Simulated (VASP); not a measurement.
# MgAl2C2 (P-3m1): formation energy of the defect C_i (12-fold void), part 2 of 3

Wanted: what the defect C_i (12-fold void) costs in MgAl2C2 (P-3m1) and how the lattice relaxes round it. The start is a computed cell from the Materials Project.

VASP 6.6.1, plane waves and PAW; the level of theory is named at each step.

So far. Step 5 (Reference C): The run ended after 3 ionic steps, 0.007 eV below its first step, once forces and stress met EDIFFG = -0.02. Step 5 (Reference C): Energy at zero smearing: -19.26447 eV.

## (7) Going on with the relaxation

The relaxation goes on from its last finished geometry.

The input, INCAR:

```
SYSTEM = Mg18Al36C37
PREC = Normal
ENCUT = 400
EDIFF = 1E-05
NELM = 120
ISMEAR = 0
SIGMA = 0.05
LREAL = Auto
ALGO = Fast
GGA = PS
LORBIT = 11
LWAVE = True
LCHARG = .TRUE.
IBRION = 1
NSW = 50
ISIF = 2
EDIFFG = -0.03
POTIM = 0.3
MAXMIX = 40
ISYM = 0
```

The input, POSCAR:

```
Mg18Al36C37
1.0
   10.1295331515      0.0000000000      0.0000000000
   -5.0647665759      8.7724329060      0.0000000000
    0.0000000000      0.0000000000     11.5386279424
Mg Al C
18 36 37
Direct
    0.0067868614      0.0037594257      0.0009923898
    0.0008465906      0.9993497594      0.5029057600
[... 2 atom lines left out ...]
    0.9976337385      0.6602931744      0.0025410727
    0.0083446558      0.6698819693      0.5026378739
[... 2 atom lines left out ...]
    0.3316595430      0.3330523152      0.0024009591
    0.3207836655      0.3232194129      0.5007416028
    0.3316926858      0.6624245900      0.0005923194
    0.3373695301      0.6670675984      0.5028453791
    0.6582154320      0.9988585789      0.0030404778
    0.6765489511      0.9903001541      0.5024635497
    0.6668205879      0.3364219027      0.0065032948
    0.6755785046      0.3343165779      0.5020265797
    0.6676261454      0.6670838342      0.9886344928
    0.6643723265      0.6538949860      0.4995756088
[... 4 atom lines left out ...]
    0.2084338753      0.4352757018      0.1733121222
[... 4 atom lines left out ...]
    0.1131516953      0.8920167591      0.3291072024
[... 3 atom lines left out ...]
    0.4476118414      0.2341783286      0.3250540278
[... 2 atom lines left out ...]
    0.5649788697      0.4629189828      0.1737460689
    0.4332332261      0.5468193994      0.3261235974
[... 2 atom lines left out ...]
    0.5228582131      0.7654979626      0.1874776958
    0.4388817447      0.8955000181      0.3336885380
[... 2 atom lines left out ...]
    0.8854122963      0.1119958537      0.1708948759
[... 3 atom lines left out ...]
    0.8950261075      0.4398606947      0.1785748105
    0.7827177615      0.5521370238      0.3240696858
[... 2 atom lines left out ...]
    0.9025920763      0.7709262096      0.1743034617
    0.7603750100      0.8678147987      0.3325548632
[... 7 atom lines left out ...]
    0.2144506653      0.4356043867      0.3689478703
[... 2 atom lines left out ...]
    0.1214735497      0.8963192909      0.1378172188
[... 3 atom lines left out ...]
    0.4493465416      0.2366199093      0.1349613404
[... 3 atom lines left out ...]
    0.4280208704      0.5489874587      0.1388958428
    0.5605500951      0.4535494915      0.3658403701
    0.4423027944      0.5514610332      0.6329421696
    0.5546570333      0.4434553614      0.8654755012
    0.4434155377      0.8969386349      0.1350572407
    0.5372722794      0.7720402377      0.3723446574
[... 1 atom line left out ...]
    0.5557232136      0.7736651746      0.8632161669
[... 1 atom line left out ...]
    0.8770042407      0.0936819390      0.3563788366
[... 2 atom lines left out ...]
    0.7871692507      0.5486014830      0.1339934916
    0.8904622486      0.4389367763      0.3700017154
    0.7778762255      0.5535567501      0.6355751171
[... 1 atom line left out ...]
    0.8055089245      0.9104809040      0.0914339145
    0.8909739970      0.7754875325      0.3617759361
    0.7806548256      0.8889065904      0.6342466807
    0.8895928047      0.7747727460      0.8641628648
    0.7236397647      0.7937012272      0.1703860405
```

The input, KPOINTS:

```
Automatic mesh
0
Gamma
2 2 1
0 0 0
```

Potentials, in the order of the species: Mg, Al and C (PBE family, release 64).

On the command line:

```sh
export OMP_NUM_THREADS=8
mpirun -np 1 vasp_std
```

Wall time 11 min (1 × NVIDIA H100 80GB HBM3, 81559 MiB with 1 MPI rank of AMD EPYC 7R13 (Zen 3), shared host); peak memory 2 GiB.

The relaxation used up its NSW steps before the forces met EDIFFG.

## (8) The defect cell, charge -1, spin collinear

This step: PBEsol, spin-polarised, with small moments to start from; plane waves and PAW (Mg, Al, C) (VASP 6.6.1).

This cell carries charge -1, set by NELECT and balanced by a uniform background.

The input, INCAR:

```
SYSTEM = Mg18Al36C37
PREC = Normal
ENCUT = 400
EDIFF = 1E-05
NELM = 120
ISMEAR = 0
SIGMA = 0.05
LREAL = Auto
ALGO = Fast
GGA = PS
NELECT = 293
ISPIN = 2
MAGMOM = 0 0 0 0 0 0 0 0 0 0 0 0 0 0 0 0 0 0 0 0 0 0 0 0 0 0 0 0 0 0 0 0 0 0 0.6 0 0 0 0 0 0 0 0 0 0 0 0 0.6 0 0 0.6 0 0 0 0 0 0 0 0 0 0 0 0 0 0 0 0 0 0 0 0 0 0 0 0 0 0 0 0 0 0 0 0 0 0 0 0 0 0 0 0.6
LORBIT = 11
LWAVE = True
LCHARG = .FALSE.
IBRION = 2
NSW = 50
ISIF = 2
EDIFFG = -0.03
POTIM = 0.4
MAXMIX = 40
ISYM = 0
```

The input, POSCAR:

```
Mg18Al36C37
1.0
   10.1295331515      0.0000000000      0.0000000000
   -5.0647665759      8.7724329060      0.0000000000
    0.0000000000      0.0000000000     11.5386279424
Mg Al C
18 36 37
Direct
    0.0000000000      0.0000000000      0.0000000000
    0.0000000000      0.0000000000      0.5000000000
[... 2 atom lines left out ...]
    0.0000000000      0.6666666700      0.0000000000
    0.0000000000      0.6666666700      0.5000000000
[... 2 atom lines left out ...]
    0.3333333300      0.3333333300      0.0000000000
    0.3333333300      0.3333333300      0.5000000000
    0.3333333300      0.6666666700      0.0000000000
    0.3333333300      0.6666666700      0.5000000000
    0.6666666700      0.0000000000      0.0000000000
    0.6666666700      0.0000000000      0.5000000000
    0.6666666700      0.3333333300      0.0000000000
    0.6666666700      0.3333333300      0.5000000000
    0.6699165900      0.6654845300      0.0022218900
    0.6680505200      0.6643833100      0.5004244300
[... 4 atom lines left out ...]
    0.2222222200      0.4444444400      0.1751338600
[... 4 atom lines left out ...]
    0.1111111100      0.8888888900      0.3248661400
[... 3 atom lines left out ...]
    0.4444444400      0.2222222200      0.3248661400
[... 2 atom lines left out ...]
    0.5510990600      0.4439826200      0.1731331500
    0.4406727300      0.5564394100      0.3233879300
[... 2 atom lines left out ...]
    0.5540235600      0.7777383400      0.1712719400
    0.4444444400      0.8888888900      0.3248661400
[... 2 atom lines left out ...]
    0.8888888900      0.1111111100      0.1751338600
[... 3 atom lines left out ...]
    0.8888888900      0.4444444400      0.1751338600
    0.7767968300      0.5536363700      0.3226103700
[... 2 atom lines left out ...]
    0.8904513100      0.7837989100      0.1756518200
    0.7810108200      0.8976176800      0.3240225300
[... 7 atom lines left out ...]
    0.2222222200      0.4444444400      0.3652076800
[... 2 atom lines left out ...]
    0.1111111100      0.8888888900      0.1347923200
[... 3 atom lines left out ...]
    0.4444444400      0.2222222200      0.1347923200
[... 3 atom lines left out ...]
    0.4396111100      0.5519887000      0.1354901900
    0.5588790900      0.4489669900      0.3651715000
    0.4444444400      0.5555555600      0.6347923200
    0.5555555600      0.4444444400      0.8652076800
    0.4444444400      0.8888888900      0.1347923200
    0.5535820600      0.7769701700      0.3699304500
[... 1 atom line left out ...]
    0.5555555600      0.7777777800      0.8652076800
[... 1 atom line left out ...]
    0.8888888900      0.1111111100      0.3652076800
[... 2 atom lines left out ...]
    0.7867260100      0.5552910500      0.1295490800
    0.8888888900      0.4444444400      0.3652076800
    0.7777777800      0.5555555600      0.6347923200
[... 1 atom line left out ...]
    0.7745062000      0.8895793800      0.1346913500
    0.8904710500      0.7746259700      0.3672999100
    0.7777777800      0.8888888900      0.6347923200
    0.8888888900      0.7777777800      0.8652076800
    0.6766091300      0.6702278500      0.2479683300
```

KPOINTS is that of step 7.

Run time: 28 min. Hardware: 1 × NVIDIA H100 80GB HBM3, 81559 MiB with 1 MPI rank; peak memory 2.4 GiB.

The steps of the relaxation (22 of 50):

```csv
step,energy less that of the first step (eV),largest force (eV/Å)
1,0.0000,2.2197
3,-0.8231,0.8625
6,-1.1254,0.2538
8,-1.2043,0.2836
10,-1.2560,0.4250
13,-1.3439,0.1924
15,-1.3738,0.1662
17,-1.3912,0.2239
20,-1.4193,0.5330
22,-1.5735,1.2585
24,-1.6313,1.2772
27,-1.6609,1.0503
29,-1.6625,0.9147
31,-1.6783,0.8138
34,-1.8025,0.6338
36,-1.8920,0.6953
38,-2.0189,0.6293
41,-2.1881,0.9607
43,-2.3668,1.2392
45,-2.3933,1.7930
48,-2.3649,3.0761
50,-2.8863,1.6602
```

The atoms that moved most (Å):

```csv
atom,dx,dy,dz,length
C91,-0.057,1.174,-0.731,1.384
C87,0.041,0.129,-0.664,0.678
Al52,0.066,-0.274,0.245,0.373
C88,0.098,0.006,0.289,0.305
Al51,0.155,-0.071,-0.131,0.215
Mg18,-0.066,-0.064,0.173,0.195
Mg17,-0.077,0.028,-0.157,0.177
C76,-0.052,-0.031,0.160,0.171
```

The run used up its steps with a largest force of 1.66 eV/Å at its last finished step, so it is continued.

## (9) Going on with the relaxation

This cell carries charge -1, set by NELECT and balanced by a uniform background.

INCAR, as its differences from that of step 8:

```diff
@@ -16,3 +16,3 @@
 LCHARG = .FALSE.
-IBRION = 2
+IBRION = 1
 NSW = 50
@@ -20,3 +20,3 @@
 EDIFFG = -0.03
-POTIM = 0.4
+POTIM = 0.3
 MAXMIX = 40
```

The input, POSCAR:

```
Mg18Al36C37
1.0
   10.1295331515      0.0000000000      0.0000000000
   -5.0647665759      8.7724329060      0.0000000000
    0.0000000000      0.0000000000     11.5386279424
Mg Al C
18 36 37
Direct
    0.0018675134      0.0042495021      0.9972132664
    0.0105786943      0.0005369133      0.5070945704
[... 2 atom lines left out ...]
    0.9944125452      0.6532548881      0.9975998678
    0.9980108164      0.6663358599      0.5008494378
[... 2 atom lines left out ...]
    0.3327005924      0.3344791620      0.0023939970
    0.3363985456      0.3362630333      0.4967459116
    0.3260621462      0.6545949200      0.9982060612
    0.3363218930      0.6589598823      0.4976926036
    0.6679038848      0.0019315975      0.9979492500
    0.6585230258      0.9974076252      0.5030239557
    0.6668718931      0.3386390540      0.0051847059
    0.6662106198      0.3360302945      0.4976612301
    0.6639346276      0.6686774868      0.9885740995
    0.6579404152      0.6571414119      0.5153844479
[... 4 atom lines left out ...]
    0.2156009085      0.4381075385      0.1758534005
[... 4 atom lines left out ...]
    0.1104053474      0.8880939839      0.3297727195
[... 3 atom lines left out ...]
    0.4463202066      0.2267145598      0.3256069790
[... 2 atom lines left out ...]
    0.5593857915      0.4549497985      0.1732109862
    0.4437026636      0.5590319439      0.3239384263
[... 2 atom lines left out ...]
    0.5401843315      0.7736223191      0.1684840098
    0.4444420015      0.8870505692      0.3302092974
[... 2 atom lines left out ...]
    0.8861340667      0.1068071744      0.1734693762
[... 3 atom lines left out ...]
    0.8877709915      0.4399127335      0.1789720617
    0.7827762783      0.5656766331      0.3243427075
[... 2 atom lines left out ...]
    0.9017085172      0.7757371841      0.1643084130
    0.7719238565      0.8664012748      0.3452378083
[... 7 atom lines left out ...]
    0.2197887517      0.4405770538      0.3643943254
[... 2 atom lines left out ...]
    0.1172707058      0.8918397212      0.1362516997
[... 3 atom lines left out ...]
    0.4477727263      0.2296740798      0.1396353400
[... 3 atom lines left out ...]
    0.4329435698      0.5508455626      0.1291950064
    0.5580252550      0.4514485165      0.3650620379
    0.4443746972      0.5517093594      0.6365253698
    0.5542339155      0.4418299970      0.8656347984
    0.4432844819      0.8924077242      0.1372977991
    0.5467136492      0.7734774695      0.3838323853
[... 1 atom line left out ...]
    0.5537477649      0.7736527582      0.8601448526
[... 1 atom line left out ...]
    0.8824223307      0.0992729937      0.3601554063
[... 2 atom lines left out ...]
    0.7834338977      0.5527745986      0.1343677941
    0.8870558576      0.4415550438      0.3650883008
    0.7739797217      0.5525539782      0.6370860818
[... 1 atom line left out ...]
    0.7859252344      0.9043101802      0.0771073700
    0.9004252784      0.7752624910      0.3923090377
    0.7788317169      0.8890410050      0.6387203604
    0.8895974101      0.7745656974      0.8608206887
    0.7378484961      0.8040522041      0.1845780220
```

KPOINTS is that of step 8.

It took 23 min on 1 × NVIDIA H100 80GB HBM3, 81559 MiB with 1 MPI rank; peak memory 2.4 GiB.

The relaxation used up its NSW steps before the forces met EDIFFG.

## (10) The defect cell, charge 1, spin collinear

This cell carries charge +1, set by NELECT and balanced by a uniform background.

INCAR, as its differences from that of step 9:

```diff
@@ -10,3 +10,3 @@
 GGA = PS
-NELECT = 293
+NELECT = 291
 ISPIN = 2
@@ -16,3 +16,3 @@
 LCHARG = .FALSE.
-IBRION = 1
+IBRION = 2
 NSW = 50
@@ -20,3 +20,3 @@
 EDIFFG = -0.03
-POTIM = 0.3
+POTIM = 0.4
 MAXMIX = 40
```

The input, POSCAR:

```
Mg18Al36C37
1.0
   10.1295331515      0.0000000000      0.0000000000
   -5.0647665759      8.7724329060      0.0000000000
    0.0000000000      0.0000000000     11.5386279424
Mg Al C
18 36 37
Direct
    0.0000000000      0.0000000000      0.0000000000
    0.0000000000      0.0000000000      0.5000000000
[... 2 atom lines left out ...]
    0.0000000000      0.6666666700      0.0000000000
    0.0000000000      0.6666666700      0.5000000000
[... 2 atom lines left out ...]
    0.3333333300      0.3333333300      0.0000000000
    0.3333333300      0.3333333300      0.5000000000
    0.3333333300      0.6666666700      0.0000000000
    0.3333333300      0.6666666700      0.5000000000
    0.6666666700      0.0000000000      0.0000000000
    0.6666666700      0.0000000000      0.5000000000
    0.6666666700      0.3333333300      0.0000000000
    0.6666666700      0.3333333300      0.5000000000
    0.6699165900      0.6654845300      0.0022218900
    0.6680505200      0.6643833100      0.5004244300
[... 4 atom lines left out ...]
    0.2222222200      0.4444444400      0.1751338600
[... 4 atom lines left out ...]
    0.1111111100      0.8888888900      0.3248661400
[... 3 atom lines left out ...]
    0.4444444400      0.2222222200      0.3248661400
[... 2 atom lines left out ...]
    0.5510990600      0.4439826200      0.1731331500
    0.4406727300      0.5564394100      0.3233879300
[... 2 atom lines left out ...]
    0.5540235600      0.7777383400      0.1712719400
    0.4444444400      0.8888888900      0.3248661400
[... 2 atom lines left out ...]
    0.8888888900      0.1111111100      0.1751338600
[... 3 atom lines left out ...]
    0.8888888900      0.4444444400      0.1751338600
    0.7767968300      0.5536363700      0.3226103700
[... 2 atom lines left out ...]
    0.8904513100      0.7837989100      0.1756518200
    0.7810108200      0.8976176800      0.3240225300
[... 7 atom lines left out ...]
    0.2222222200      0.4444444400      0.3652076800
[... 2 atom lines left out ...]
    0.1111111100      0.8888888900      0.1347923200
[... 3 atom lines left out ...]
    0.4444444400      0.2222222200      0.1347923200
[... 3 atom lines left out ...]
    0.4396111100      0.5519887000      0.1354901900
    0.5588790900      0.4489669900      0.3651715000
    0.4444444400      0.5555555600      0.6347923200
    0.5555555600      0.4444444400      0.8652076800
    0.4444444400      0.8888888900      0.1347923200
    0.5535820600      0.7769701700      0.3699304500
[... 1 atom line left out ...]
    0.5555555600      0.7777777800      0.8652076800
[... 1 atom line left out ...]
    0.8888888900      0.1111111100      0.3652076800
[... 2 atom lines left out ...]
    0.7867260100      0.5552910500      0.1295490800
    0.8888888900      0.4444444400      0.3652076800
    0.7777777800      0.5555555600      0.6347923200
[... 1 atom line left out ...]
    0.7745062000      0.8895793800      0.1346913500
    0.8904710500      0.7746259700      0.3672999100
    0.7777777800      0.8888888900      0.6347923200
    0.8888888900      0.7777777800      0.8652076800
    0.6766091300      0.6702278500      0.2479683300
```

KPOINTS is that of step 9.

It took 21 min on 1 × NVIDIA H100 80GB HBM3, 81559 MiB with 1 MPI rank; peak memory 2.4 GiB.

The steps of the relaxation (22 of 50):

```csv
step,energy less that of the first step (eV),largest force (eV/Å)
1,0.0000,1.4463
3,-0.3445,0.6243
6,-0.4868,0.2777
8,-0.5440,0.2615
10,-0.5779,0.3261
13,-0.6454,0.6808
15,-0.6597,0.7934
17,-0.6960,0.8592
20,-0.8783,1.1127
22,-1.0526,0.9338
24,-1.2296,1.5030
27,-1.5063,0.8305
29,-1.6302,0.6182
31,-1.7022,0.4133
34,-1.7855,0.2000
36,-1.8098,0.1429
38,-1.8279,0.1188
41,-1.8451,0.1626
43,-1.8547,0.2310
45,-1.8621,0.1422
48,-1.8710,0.0815
50,-1.8752,0.0995
```

The atoms that moved most (Å):

```csv
atom,dx,dy,dz,length
C91,0.483,0.783,0.069,0.922
Al51,0.212,-0.179,-0.534,0.601
Al52,-0.193,0.059,0.452,0.495
Mg5,0.232,-0.217,-0.131,0.344
Mg14,-0.276,0.093,0.118,0.314
C87,0.188,-0.110,0.196,0.293
C88,-0.174,0.128,-0.055,0.223
Mg17,-0.155,-0.085,-0.110,0.208
```

The run used up its steps with a largest force of 0.10 eV/Å at its last finished step, so it is continued.

(Continued in part 3 of 3.)

[Lines on the potential files, build, host, timing and source positions are cut from VASP's logs without a mark.]

[Logs are printed without paths, hosts, clocks, repeated set-up lines and the standing remarks that a program may print on its own settings, such as how far it seeks lower states.]

[Hosts, paths, dates, database ids (printed as entryN), source tags and the programs' standing remarks are cut or masked in the printed files.]

[Runs that stopped without an error message from VASP are left out.]

[In band tables of VASP the shares of atoms and orbitals are scaled to a sum of 1 inside the atoms' spheres.]
